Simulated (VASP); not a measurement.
**TaIn2S2 in VASP: convergence with k mesh**

Input of the first run (k mesh 2 × 2 × 1); the others differ in this setting and in those tied to it:

Contents of INCAR:

```
  PREC = Accurate
  ENCUT = 520
  EDIFF = 1E-6
  ISMEAR = 0
  SIGMA = 0.02
  LREAL = F
  LASPH = T
  NELM = 80
  ALGO = Normal
  ISIF = 2
  LWAVE = F
  LCHARG = F
  GGA = PE
```

KPOINTS

```
Automatic mesh
0
Gamma
  2 2 1
```

POSCAR

```
TaIn2S2
1.0
    3.3157507391      0.0000000000      0.0000000000
   -1.6578753696      2.8715243727      0.0000000000
    0.0000000000      0.0000000000     23.8304061700
In S Ta
2 2 1
Direct
    0.6666666700      0.3333333400      0.3147239685
    0.6666666700      0.3333333400      0.6852760315
    0.6666666700      0.3333333400      0.4348229529
    0.6666666700      0.3333333400      0.5651770471
    0.0000000000      0.0000000000      0.5000000000
```

Potentials or basis: VASP PAW PBE potentials, release 64 (In_d, S, Ta_pv).

The run is started by

```bash
$ cat potpaw_PBE.64/In_d/POTCAR potpaw_PBE.64/S/POTCAR potpaw_PBE.64/Ta_pv/POTCAR > POTCAR
$ mpirun -np 1 vasp_std > vasp.out
```

Hardware: 1 thread of AMD EPYC 9R45 96-Core Processor (Zen 5) (shared host).

```tsv
k mesh	energy less the tightest run, at zero smearing (meV/atom)	largest force (eV/Å)	SCF cycles	CPU time (s)	peak memory (GiB)
2 × 2 × 1	397.82	0.269	35	41	0.33
3 × 3 × 1	176.78	0.354	24	34	0.34
4 × 4 × 1	-6.38	0.433	24	43	0.33
5 × 5 × 1	12.41	0.415	27	56	0.34
7 × 7 × 1	-9.66	0.411	25	76	0.36
8 × 8 × 1	-7.53	0.415	25	89	0.36
10 × 10 × 1	1.07	0.417	23	120	0.39
13 × 13 × 1	-3.40	0.416	24	170	0.41
15 × 15 × 1	0.00	0.428	24	210	0.45
```

Not settled before the last step: the energy (to 1 meV/atom), the largest force (to 0.005 eV/Å). Meshes of other sizes hit other points, so gaps and Fermi surfaces needn't settle smoothly. The tightest run that finished is the yardstick and may itself not be fully converged.

Spin-orbit coupling is left out, which matters for the levels of Ta.
